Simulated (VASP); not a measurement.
# CrTe: how cutoff and mesh change the moments, part 2 of 2

How far do the magnetic moments of CrTe depend on cutoff and mesh? The starting structure is a measured crystal structure from the Crystallography Open Database. The reference starts from ferromagnetic moments.

VASP 6.6.1.

Results so far: reference 3.35 μB on Cr; a 6×6×3 mesh 3.40 μB on Cr.

## (4) Run with a 14×14×8 mesh

Level of this step: PBEsol, spin-polarised from a ferromagnetic start; plane waves and PAW (Te, Cr_pv) (VASP).

Against step 2 the input has a 14×14×8 mesh.

Input file INCAR:

```
SYSTEM = CrTe
PREC = Accurate
ENCUT = 400
EDIFF = 1E-07
NELM = 200
ISMEAR = 0
SIGMA = 0.05
LREAL = .FALSE.
ALGO = Normal
GGA = PS
NBANDS = 31
ISPIN = 2
MAGMOM = 0 0 3.6 3.6
LASPH = .TRUE.
LMAXMIX = 4
LORBIT = 11
LWAVE = .FALSE.
LCHARG = .FALSE.
KPAR = 8
```

Input file POSCAR:

```
CrTe
1.0
    3.9810000000      0.0000000000      0.0000000000
   -1.9905000000      3.4476471325      0.0000000000
    0.0000000000      0.0000000000      6.2110000000
Te Cr
2 2
Direct
    0.6666666667      0.3333333333      0.7500000000
    0.3333333333      0.6666666667      0.2500000000
    0.0000000000      0.0000000000      0.5000000000
    0.0000000000      0.0000000000      0.0000000000
```

Input file KPOINTS:

```
Automatic mesh
0
Gamma
14 14 8
0 0 0
```

PAW data sets: Te and Cr_pv (PBE family, release 64).

Command:

```sh
$ mpirun -np 8 vasp_std
```

Log:

```text
[... set-up lines as in an earlier step ...]
 entering main loop
       N       E                     dE             d eps       ncg     rms          rms(c)
DAV:   1     0.277230327356E+03    0.27723E+03   -0.15838E+04 16536   0.910E+02
DAV:   2    -0.137944418729E+02   -0.29102E+03   -0.27708E+03 15728   0.291E+02
DAV:   3    -0.278519284889E+02   -0.14057E+02   -0.13801E+02 17995   0.707E+01
DAV:   4    -0.281376560809E+02   -0.28573E+00   -0.28531E+00 17614   0.943E+00
[...]
DAV:  15    -0.272905334466E+02    0.41469E-06   -0.11876E-06 17348   0.820E-03    0.283E-03
DAV:  16    -0.272905331577E+02    0.28885E-06   -0.48878E-08 11187   0.126E-03    0.119E-03
DAV:  17    -0.272905332502E+02   -0.92474E-07   -0.11583E-08  9743   0.591E-04
   1 F= -.27290533E+02 E0= -.27288717E+02  d E =-.363257E-02  mag=     7.1052
```

Run time: 70 s. Hardware: 8 MPI ranks of Intel Xeon Platinum 8488C (Sapphire Rapids), shared host; peak memory 3.5 GiB; 7.2 min of CPU time.

OUTCAR, selected parts (step 4):

```text
  Total        0.1219352      0.1219352     -1.2543058      0.0000000      0.0000000     -0.0000000
  in kB        2.2917284      2.2917284    -23.5742281      0.0000000      0.0000000     -0.0000000
  external PRESSURE =      -6.3302571 kB  Pullay stress =       0.0000000 kB

 POSITION                                       TOTAL-FORCE (eV/Angst)
 -----------------------------------------------------------------------------------
      1.99050      1.14922      4.65825         0.000000     -0.000000      0.000000
     -0.00000      2.29843      1.55275        -0.000000      0.000000      0.000000
      0.00000      0.00000      3.10550        -0.000000      0.000000      0.000000
      0.00000      0.00000      0.00000        -0.000000      0.000000      0.000000
 -----------------------------------------------------------------------------------
    total drift:                               -0.000000      0.000000      0.000000

  FREE ENERGIE OF THE ION-ELECTRON SYSTEM (eV)
  ---------------------------------------------------
  free  energy   TOTEN  =       -27.2905332502 eV

  energy  without entropy=      -27.2869006767  energy(sigma->0) =      -27.28871696

 magnetization (x)
# of ion       s       p       d       tot
------------------------------------------
    1        0.005  -0.123   0.023  -0.094
    2        0.005  -0.123   0.023  -0.094
    3        0.040   0.034   3.271   3.344
    4        0.040   0.034   3.271   3.344
--------------------------------------------------
tot          0.090  -0.178   6.588   6.501

[... 1 part as in an earlier step ...]

[... 2 further parts left out ...]
[key lines of the parts left out:]
E-fermi :   8.6612
```

A 14×14×8 mesh: the moments inside the Cr spheres have a mean size of 3.34 μB, and the cell carries 7.11 μB, with no gap.

## (5) Run with a cutoff of 550 eV

Against step 2 the input has ENCUT = 550.

INCAR, as its differences from that of step 4:

```diff
@@ -2,3 +2,3 @@
 PREC = Accurate
-ENCUT = 400
+ENCUT = 550
 EDIFF = 1E-07
```

POSCAR is that of step 4.

Input file KPOINTS:

```
Automatic mesh
0
Gamma
10 10 6
0 0 0
```

Command:

```sh
$ mpirun -np 8 vasp_std
```

Log:

```text
[... set-up lines as in an earlier step ...]
 entering main loop
       N       E                     dE             d eps       ncg     rms          rms(c)
DAV:   1     0.334937551376E+03    0.33494E+03   -0.18369E+04  7176   0.116E+03
DAV:   2    -0.104582406171E+02   -0.34540E+03   -0.32952E+03  7203   0.337E+02
DAV:   3    -0.277576608410E+02   -0.17299E+02   -0.16939E+02  8364   0.823E+01
DAV:   4    -0.281300847544E+02   -0.37242E+00   -0.37166E+00  8205   0.111E+01
[...]
DAV:  15    -0.272896122136E+02    0.47776E-06   -0.16483E-06  8170   0.102E-02    0.394E-03
DAV:  16    -0.272896119711E+02    0.24243E-06   -0.65097E-08  5269   0.166E-03    0.208E-03
DAV:  17    -0.272896120098E+02   -0.38665E-07   -0.23744E-08  4752   0.104E-03
   1 F= -.27289612E+02 E0= -.27287476E+02  d E =-.427299E-02  mag=     7.0959
```

The job ended after 53 s (8 MPI ranks; peak memory 3.3 GiB).

From OUTCAR (step 5):

```text
  Total        0.3527748      0.3527748     -1.0252067      0.0000000     -0.0000000      0.0000000
  in kB        6.6302756      6.6302756    -19.2683926      0.0000000     -0.0000000      0.0000000
  external PRESSURE =      -2.0026138 kB  Pullay stress =       0.0000000 kB

 POSITION                                       TOTAL-FORCE (eV/Angst)
 -----------------------------------------------------------------------------------
      1.99050      1.14922      4.65825         0.000000      0.000000      0.000000
     -0.00000      2.29843      1.55275        -0.000000      0.000000      0.000000
      0.00000      0.00000      3.10550         0.000000      0.000000      0.000000
      0.00000      0.00000      0.00000         0.000000      0.000000      0.000000
 -----------------------------------------------------------------------------------
    total drift:                               -0.000000      0.000000      0.000000

  FREE ENERGIE OF THE ION-ELECTRON SYSTEM (eV)
  ---------------------------------------------------
  free  energy   TOTEN  =       -27.2896120098 eV

  energy  without entropy=      -27.2853390244  energy(sigma->0) =      -27.28747552

 magnetization (x)
# of ion       s       p       d       tot
------------------------------------------
    1        0.005  -0.126   0.023  -0.097
    2        0.005  -0.126   0.023  -0.097
    3        0.040   0.033   3.272   3.345
    4        0.040   0.033   3.272   3.345
--------------------------------------------------
tot          0.090  -0.185   6.590   6.496

[... 1 part as in an earlier step ...]

[... 2 further parts left out ...]
[key lines of the parts left out:]
E-fermi :   8.6835
```

A cutoff of 550 eV: the moments inside the Cr spheres have a mean size of 3.35 μB, and the cell carries 7.10 μB, with no gap.

## (6) All runs side by side

```csv
run,mean size of the moment on Cr (μB),cell (μB),gap on the mesh (eV),core minutes
reference,3.35,7.1,none,4.8
a 6×6×3 mesh,3.4,7.23,none,2.45
a 14×14×8 mesh,3.34,7.11,none,9.33
a cutoff of 550 eV,3.35,7.1,none,7.07
```

Core minutes are wall time times ranks of the run shown, on a shared host.

## (7) Outcome

| Item | Value |
| --- | --- |
| mean size of the moment on Cr, reference | 3.35 μB |
| mean size of the moment on Cr, a 6×6×3 mesh | 3.40 μB |
| mean size of the moment on Cr, a 14×14×8 mesh | 3.34 μB |
| mean size of the moment on Cr, a cutoff of 550 eV | 3.35 μB |

**Reading.** The Cr moment is 3.35 μB in the reference and moves most with a 6×6×3 mesh, by +0.052 μB. On finer settings it changes by -0.001 μB with a 14×14×8 mesh and +0.000 μB with a cutoff of 550 eV. The functional and the magnetic order aren't tested here. Further runs on this material are not shown.

[Lines on the potential files, build, host, timing and source positions are cut from VASP's logs without a mark.]

[Logs are printed without paths, hosts, clocks, repeated set-up lines and the standing remarks that a program may print on its own settings, such as how far it seeks lower states.]

[Hosts, paths, dates, database ids (printed as entryN), source tags and the programs' standing remarks are cut or masked in the printed files.]
